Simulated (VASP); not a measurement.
# InP: relaxed cell and band gap, by functional

InP, F-43m (no. 216), 2 atoms in the cell.

| Functional | Volume (Å³/atom) | Change from the starting volume (fraction) | Gap, path and mesh (eV) | Time (s) |
|---|---|---|---|---|
| rev-vdW-DF2 | 26.04 | 0.035 | 0.39 | 202 |
| vdW-DF-cx | 25.64 | 0.019 | 0.53 | 221 |
| vdW-DF3-opt1 | 25.63 | 0.019 | 0.46 | 423 |
| vdW-DF3-opt2 | 25.92 | 0.030 | 0.40 | 390 |

Limits: Spin-orbit coupling is left out, and with elements this heavy it changes the gap.

## Input of the first row

INCAR.step1:
```
  AGGAC = 0.0
  ALGO = Normal
  EDIFF = 1E-7
  EDIFFG = -0.002
  ENCUT = 600
  GGA = MK
  GGA_COMPAT = F
  IBRION = 2
  ISIF = 3
  ISMEAR = 0
  KPAR = 4
  LASPH = T
  LCHARG = F
  LREAL = F
  LUSE_VDW = T
  LWAVE = F
  NELM = 150
  NSW = 60
  PARAM1 = 0.1234568
  PARAM2 = 0.7114
  PREC = Accurate
  SIGMA = 0.02
  ZAB_VDW = -1.8867
```

INCAR.step2, as INCAR.step1 but for:
```
- NSW = 60
+ NSW = 40
```

INCAR.step3, as INCAR.step2 but for:
```
- EDIFFG = -0.002
- IBRION = 2
- ISIF = 3
- NSW = 40
+ ISIF = 2
+ NBANDS = 16
```

KPOINTS:
```
k-points
0
Gamma
  5 5 5
```

KPOINTS_OPT:
```
path GXWKGLUWLK,UX
8
line-mode
reciprocal
 0.0000000000  0.0000000000  0.0000000000  G
 0.5000000000  0.0000000000  0.5000000000  X

 0.5000000000  0.0000000000  0.5000000000  X
 0.5000000000  0.2500000000  0.7500000000  W

 0.5000000000  0.2500000000  0.7500000000  W
 0.3750000000  0.3750000000  0.7500000000  K

 0.3750000000  0.3750000000  0.7500000000  K
 0.0000000000  0.0000000000  0.0000000000  G

 0.0000000000  0.0000000000  0.0000000000  G
 0.5000000000  0.5000000000  0.5000000000  L

 0.5000000000  0.5000000000  0.5000000000  L
 0.6250000000  0.2500000000  0.6250000000  U

 0.6250000000  0.2500000000  0.6250000000  U
 0.5000000000  0.2500000000  0.7500000000  W

 0.5000000000  0.2500000000  0.7500000000  W
 0.5000000000  0.5000000000  0.5000000000  L

 0.5000000000  0.5000000000  0.5000000000  L
 0.3750000000  0.3750000000  0.7500000000  K

 0.6250000000  0.2500000000  0.6250000000  U
 0.5000000000  0.0000000000  0.5000000000  X
```

POSCAR.step1:
```
InP
1.0
    0.0000000000      2.9305000000      2.9305000000
    2.9305000000      0.0000000000      2.9305000000
    2.9305000000      2.9305000000      0.0000000000
In P
1 1
Direct
    0.0000000000      0.0000000000      0.0000000000
    0.7500000000      0.7500000000      0.7500000000
```

Commands (each step's output is kept before the next begins):
```
cat potpaw_PBE.64/In_d/POTCAR potpaw_PBE.64/P/POTCAR > POTCAR
cp INCAR.step1 INCAR
cp POSCAR.step1 POSCAR
mpirun -np 4 vasp_std > vasp.out
cp CONTCAR POSCAR
rm WAVECAR CHG
cp INCAR.step2 INCAR
mpirun -np 4 vasp_std > vasp.out
cp CONTCAR POSCAR
rm WAVECAR CHG
cp INCAR.step3 INCAR
mpirun -np 4 vasp_std > vasp.out
```

Changes of the last row against the first:
```
(all steps)
- PARAM2 = 0.7114
+ PARAM2 = 0.58
+ IVDW_NL = 4
```

VASP 6.6.1 took 202 s on 4 cores (AMD EPYC 9R45 (Zen 5)), a shared host.
